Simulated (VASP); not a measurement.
# Na2PHO3 (P2_1/c) in VASP: electric field gradients with r2SCAN

Aim: the electric field gradients of Na2PHO3 with r2SCAN.

Program: VASP 6.6.1. These are calculated values, not measurements. Logs are shortened: lines on timing, memory, paths and dates and some standing lists are left out, and cuts for length are marked.

### Step 1. The cell of the first run

It takes space group P2_1/c (No. 14, monoclinic). Conventional cell: a = 5.141 Å, b = 7.076 Å, c = 10.856 Å, α = 90.00°, β = 115.82°, γ = 90.00°. Na (site symmetry 1) has 6 O at 2.40 to 2.95 Å and 4 H at 3.04 to 3.70 Å and 4 P at 3.18 to 3.60 Å and 7 Na at 3.27 to 3.59 Å within 3.7 Å. Na (site symmetry 1) has 8 O at 2.35 to 3.58 Å and 3 H at 2.69 to 3.18 Å and 4 P at 3.03 to 3.25 Å and 5 Na at 3.27 to 3.59 Å within 3.6 Å. H (site symmetry 1) has 1 P at 1.42 Å within 1.9 Å. P (site symmetry 1) has 1 H at 1.42 Å and 3 O at 1.54 to 1.55 Å within 1.9 Å. O (site symmetry 1) has 1 P at 1.55 Å within 2.1 Å. O (site symmetry 1) has 1 P at 1.55 Å within 2.1 Å. Within 2.0 Å of O (site symmetry 1) lie 1 P at 1.54 Å.

### Step 2. Electric field gradients, r2SCAN

Contents of POSCAR:

```
Na2PHO3
1.0
    5.1412950000      0.0000000000      0.0000000000
    0.0000000000      7.0758310000      0.0000000000
   -4.7274410000      0.0000000000      9.7721480000
Na H P O
8 4 4 12
Direct
    0.5305640000      0.9388090000      0.2536170000
    0.4694360000      0.4388090000      0.2463830000
    0.8812830000      0.6921250000      0.1043270000
    0.1187170000      0.1921250000      0.3956730000
    0.4694360000      0.0611910000      0.7463830000
    0.1187170000      0.3078750000      0.8956730000
    0.8812830000      0.8078750000      0.6043270000
    0.5305640000      0.5611910000      0.7536170000
    0.0875000000      0.5703910000      0.4137140000
    0.0875000000      0.9296090000      0.9137140000
    0.9125000000      0.0703910000      0.0862860000
    0.9125000000      0.4296090000      0.5862860000
    0.2432270000      0.7404900000      0.4267060000
    0.7567730000      0.2404900000      0.0732940000
    0.7567730000      0.2595100000      0.5732940000
    0.2432270000      0.7595100000      0.9267060000
    0.9666800000      0.1254450000      0.6847890000
    0.3283240000      0.6905810000      0.0743730000
    0.0333200000      0.6254450000      0.8152110000
    0.3283240000      0.8094190000      0.5743730000
    0.5072870000      0.6928270000      0.4009080000
    0.6716760000      0.3094190000      0.9256270000
    0.0333200000      0.8745550000      0.3152110000
    0.4927130000      0.3071730000      0.5990920000
    0.9666800000      0.3745550000      0.1847890000
    0.6716760000      0.1905810000      0.4256270000
    0.4927130000      0.1928270000      0.0990920000
    0.5072870000      0.8071730000      0.9009080000
```

Contents of INCAR.step1:

```
PREC = Accurate
ENCUT = 520
ISMEAR = -1
SIGMA = 0.02
LREAL = Auto
LASPH = True
NELM = 100
NBANDS = 96
GGA = PE
ALGO = Normal
EDIFF = 1E-4
LWAVE = True
LCHARG = False
```

Contents of INCAR.step2:

```
PREC = Accurate
ENCUT = 520
EDIFF = 1E-8
ISMEAR = -1
SIGMA = 0.02
LREAL = Auto
LASPH = True
NELM = 100
ALGO = Normal
ISIF = 2
LWAVE = False
LCHARG = False
METAGGA = R2SCAN
LMIXTAU = True
LEFG = True
NBANDS = 96
ISTART = 1
```

Contents of KPOINTS:

```
Automatic mesh
0
Gamma
  5 3 2
```

Potentials or basis: VASP PAW PBE potentials, release 64 (Na_pv, H, P, O).

Launch:

```sh
$ cat potpaw_PBE.64/Na_pv/POTCAR potpaw_PBE.64/H/POTCAR potpaw_PBE.64/P/POTCAR potpaw_PBE.64/O/POTCAR > POTCAR
$ cp INCAR.step1 INCAR
$ mpirun -np 1 vasp_std > vasp.out
$ cp INCAR.step2 INCAR
$ mpirun -np 1 vasp_std > vasp.out
```

OUTCAR:

```text
PREC = Accurate
   ENCUT = 520
   EDIFF = 1E-8
   ISMEAR = -1
   LREAL = Auto
   LASPH = True
   NELM = 100
   ISIF = 2
   METAGGA = R2SCAN
   ISTART = 1

 ion  position               nearest neighbor table
   1  0.531  0.939  0.254-
   2  0.469  0.439  0.246-
   3  0.881  0.692  0.104-  28 2.35
   4  0.119  0.192  0.396-  24 2.35
   5  0.469  0.061  0.746-
   6  0.119  0.308  0.896-  27 2.35
   7  0.881  0.808  0.604-  21 2.35
   8  0.531  0.561  0.754-
   9  0.087  0.570  0.414-  13 1.42
  10  0.087  0.930  0.914-  16 1.42
  11  0.913  0.070  0.086-  14 1.42
  12  0.913  0.430  0.586-  15 1.42
  13  0.243  0.740  0.427-   9 1.42  21 1.54  20 1.55  23 1.55
  14  0.757  0.240  0.073-  11 1.42  27 1.54  22 1.55  25 1.55
  15  0.757  0.260  0.573-  12 1.42  24 1.54  26 1.55  17 1.55
  16  0.243  0.760  0.927-  10 1.42  28 1.54  18 1.55  19 1.55
  17  0.967  0.125  0.685-  15 1.55
  18  0.328  0.691  0.074-  16 1.55
  19  0.033  0.625  0.815-  16 1.55
  20  0.328  0.809  0.574-  13 1.55
  21  0.507  0.693  0.401-  13 1.54   7 2.35
  22  0.672  0.309  0.926-  14 1.55
  23  0.033  0.875  0.315-  13 1.55
  24  0.493  0.307  0.599-  15 1.54   4 2.35
  25  0.967  0.375  0.185-  14 1.55
  26  0.672  0.191  0.426-  15 1.55
  27  0.493  0.193  0.099-  14 1.54   6 2.35
  28  0.507  0.807  0.901-  16 1.54   3 2.35

  LATTYP: Found a simple monoclinic cell.
 ALAT       =     5.1412950000
 B/A-ratio  =     1.3762740710
 C/A-ratio  =     1.9024209868
 COS(beta)  =    -0.0423124337

  Lattice vectors:

 A1 = (   5.1412950000,   0.0000000000,   0.0000000000)
 A2 = (   0.0000000000,  -7.0758310000,   0.0000000000)
 A3 = (  -0.4138540000,   0.0000000000,  -9.7721480000)

Analysis of symmetry for initial positions (statically):
=====================================================================
 Subroutine PRICEL returns:
 Original cell was already a primitive cell.

 Routine SETGRP: Setting up the symmetry group for a
 simple monoclinic supercell.

[... 217 lines left out ...]
      2     -22.0282      2.00000
      3     -22.0248      2.00000
      4     -22.0095      2.00000
      5     -22.0089      2.00000
      6     -22.0087      2.00000
[... 1081 lines left out ...]
     87       8.8145      0.00000
     88       9.0444      0.00000
 [bands above 88 left out]

------------------------ aborting loop because EDIFF is reached ----------------------------------------

  FORCE on cell =-STRESS in cart. coord.  units (eV):
  Direction    XX          YY          ZZ          XY          YZ          ZX
  --------------------------------------------------------------------------------------
  -------------------------------------------------------------------------------------
  Total       -9.4204400     -7.8717626    -10.1552802      0.0000000      0.0000000      0.1200925
  in kB      -42.4562623    -35.4766465    -45.7680579      0.0000000      0.0000000      0.5412359
  external PRESSURE =     -41.2336556 kB  Pullay stress =       0.0000000 kB

 VOLUME and BASIS-vectors are now :
 -----------------------------------------------------------------------------
  energy-cutoff  :      520.00
  volume of cell :      355.50
      direct lattice vectors                 reciprocal lattice vectors
     5.141295000  0.000000000  0.000000000     0.194503525  0.000000000  0.094094352
     0.000000000  7.075831000  0.000000000     0.000000000  0.141326157  0.000000000
    -4.727441000  0.000000000  9.772148000     0.000000000  0.000000000  0.102331647

 POSITION                                       TOTAL-FORCE (eV/Angst)
 -----------------------------------------------------------------------------------
      1.52883      6.64285      2.47838         0.040060      0.001214      0.021693
      1.24875      3.10494      2.40769        -0.040060      0.001214     -0.021693
      4.03774      4.89736      1.01950         0.010206      0.002444     -0.001217
     -1.26016      1.35944      3.86658        -0.010206      0.002444      0.001217
     -1.11497      0.43298      7.29377        -0.040060     -0.001214     -0.021693
     -3.62388      2.17847      8.75265        -0.010206     -0.002444      0.001217
[... 20 lines left out ...]
      2.06473      1.36441      0.96834         0.595674      0.163267     -0.111854
     -1.65088      5.71142      8.80381        -0.595674     -0.163267      0.111854
 -----------------------------------------------------------------------------------
    total drift:                                0.000000      0.000000     -0.000000

  FREE ENERGIE OF THE ION-ELECTRON SYSTEM (eV)
  ---------------------------------------------------
  free  energy   TOTEN  =      -206.3457297060 eV

  energy  without entropy=     -206.3457297060  energy(sigma->0) =     -206.34572971

 Electric field gradients (V/A^2)
---------------------------------------------------------------------
 ion       V_xx      V_yy      V_zz      V_xy      V_xz      V_yz
---------------------------------------------------------------------
   1       8.092    -5.807    -2.284    -4.498     2.337     3.196
   2       8.092    -5.807    -2.284     4.498     2.337    -3.196
   3       1.871     0.570    -2.440     3.489    -3.567     3.807
   4       1.871     0.570    -2.440    -3.489    -3.567    -3.807
   5       8.092    -5.807    -2.284    -4.498     2.337     3.196
   6       1.871     0.570    -2.440     3.489    -3.567     3.807
[... 20 lines left out ...]
  27      68.229   -25.671   -42.559    18.929   -18.992   -12.322
  28      68.229   -25.671   -42.559    18.929   -18.992   -12.322
---------------------------------------------------------------------

 Electric field gradients after diagonalization (V/A^2)
 (convention: |V_zz| > |V_xx| > |V_yy|)
----------------------------------------------------------------------
 ion       V_xx      V_yy      V_zz     asymmetry (V_yy - V_xx)/ V_zz
----------------------------------------------------------------------
   1      -9.179    -0.403     9.582       0.916
   2      -9.179    -0.403     9.582       0.916
   3       4.797     2.799    -7.597       0.263
   4       4.797     2.799    -7.597       0.263
   5      -9.179    -0.403     9.582       0.916
   6       4.797     2.799    -7.597       0.263
[... 20 lines left out ...]
  27     -49.712   -25.939    75.650       0.314
  28     -49.712   -25.939    75.650       0.314
----------------------------------------------------------------------

           NMR quadrupolar parameters

 Cq : quadrupolar parameter    Cq=e*Q*V_zz/h
 eta: asymmetry parameters     (V_yy - V_xx)/ V_zz
 Q  : nuclear electric quadrupole moment in mb (millibarn)
----------------------------------------------------------------------
 ion       Cq(MHz)       eta       Q (mb)
----------------------------------------------------------------------
   1       0.023       0.916       1.000
   2       0.023       0.916       1.000
   3      -0.018       0.263       1.000
   4      -0.018       0.263       1.000
   5       0.023       0.916       1.000
   6      -0.018       0.263       1.000
[... 20 lines left out ...]
  27       0.183       0.314       1.000
  28       0.183       0.314       1.000
----------------------------------------------------------------------
```

It took 51 min on 1 thread of Intel Xeon Platinum 8259CL at 2.50GHz (Skylake/Cascade Lake), shared host; peak memory 0.64 GiB.

What came out:

```yaml
Free_energy: -206.3457 eV
Pressure: -4.1 GPa
Largest_force: 0.628 eV/Å
Band_gap_on_the_k_mesh: 6.25 eV (least direct gap 6.30 eV)
Largest_electric_field_gradient_by_atom: Na +9.6, -7.6 (each value once); H +16.3; P +6.3; O +74.9, +74.0, +75.7 (each value once) V/Å²
```

Forces in eV/Å, atoms in the order of the input:
```
Na   0.040  0.001  0.022
Na  -0.040  0.001 -0.022
Na   0.010  0.002 -0.001
Na  -0.010  0.002  0.001
Na  -0.040 -0.001 -0.022
Na  -0.010 -0.002  0.001
Na   0.010 -0.002 -0.001
Na   0.040 -0.001  0.022
H    0.129  0.214  0.008
H    0.129 -0.214  0.008
H   -0.129  0.214 -0.008
H   -0.129 -0.214 -0.008
P    0.126  0.182  0.011
P   -0.126  0.182 -0.011
P   -0.126 -0.182 -0.011
P    0.126 -0.182  0.011
O   -0.229  0.348 -0.444
O    0.099  0.165 -0.533
O    0.229  0.348  0.444
O    0.099 -0.165 -0.533
O   -0.596  0.163  0.112
O   -0.099 -0.165  0.533
O    0.229 -0.348  0.444
O    0.596 -0.163 -0.112
O   -0.229 -0.348 -0.444
O   -0.099  0.165  0.533
O    0.596  0.163 -0.112
O   -0.596 -0.163  0.112
```

Stress tensor (GPa, compression positive):
```
-4.25  0.00  0.05
 0.00 -3.55  0.00
 0.05  0.00 -4.58
```

Levels at points of the mesh, in eV from the valence-band top:
| k point | band 74 | band 75 | band 76 | band 77 | band 78 | band 79 |
| --- | --- | --- | --- | --- | --- | --- |
| (0.00, 0.00, 0.00) | -0.18 | -0.17 | -0.05 | 6.25 | 7.05 | 7.35 |
| (0.00, 0.00, 0.50) | -0.25 | -0.08 | -0.08 | 6.58 | 6.58 | 7.46 |

Electric field gradients, principal values (V/Å²):
| atom | least | middle | greatest (by size) |
| --- | --- | --- | --- |
| 1 Na | -0.403 | -9.179 | 9.582 |
| 2 Na | -0.403 | -9.179 | 9.582 |
| 3 Na | 2.799 | 4.797 | -7.597 |
| 4 Na | 2.799 | 4.797 | -7.597 |
| 5 Na | -0.403 | -9.179 | 9.582 |
| 6 Na | 2.799 | 4.797 | -7.597 |
| 7 Na | 2.799 | 4.797 | -7.597 |
| 8 Na | -0.403 | -9.179 | 9.582 |
| 9 H | -8.065 | -8.204 | 16.269 |
| 10 H | -8.065 | -8.204 | 16.269 |
| 11 H | -8.065 | -8.204 | 16.269 |
| 12 H | -8.065 | -8.204 | 16.269 |
| 13 P | -0.611 | -5.716 | 6.327 |
| 14 P | -0.611 | -5.716 | 6.327 |
| 15 P | -0.611 | -5.716 | 6.327 |
| 16 P | -0.611 | -5.716 | 6.327 |
| 17 O | -29.493 | -45.376 | 74.868 |
| 18 O | -30.717 | -43.327 | 74.044 |
| 19 O | -29.493 | -45.376 | 74.868 |
| 20 O | -30.717 | -43.327 | 74.044 |
| 21 O | -25.939 | -49.712 | 75.650 |
| 22 O | -30.717 | -43.327 | 74.044 |
| 23 O | -29.493 | -45.376 | 74.868 |
| 24 O | -25.939 | -49.712 | 75.650 |
| 25 O | -29.493 | -45.376 | 74.868 |
| 26 O | -30.717 | -43.327 | 74.044 |
| 27 O | -25.939 | -49.712 | 75.650 |
| 28 O | -25.939 | -49.712 | 75.650 |

Caveat: the cell stands under tension; without QUAD_EFG the Cq values of the log hold for a quadrupole moment of 1 mb, not for the nuclei; the PAW data sets were made with another functional, which shifts forces and pressure a little. A k mesh can miss the band edges.
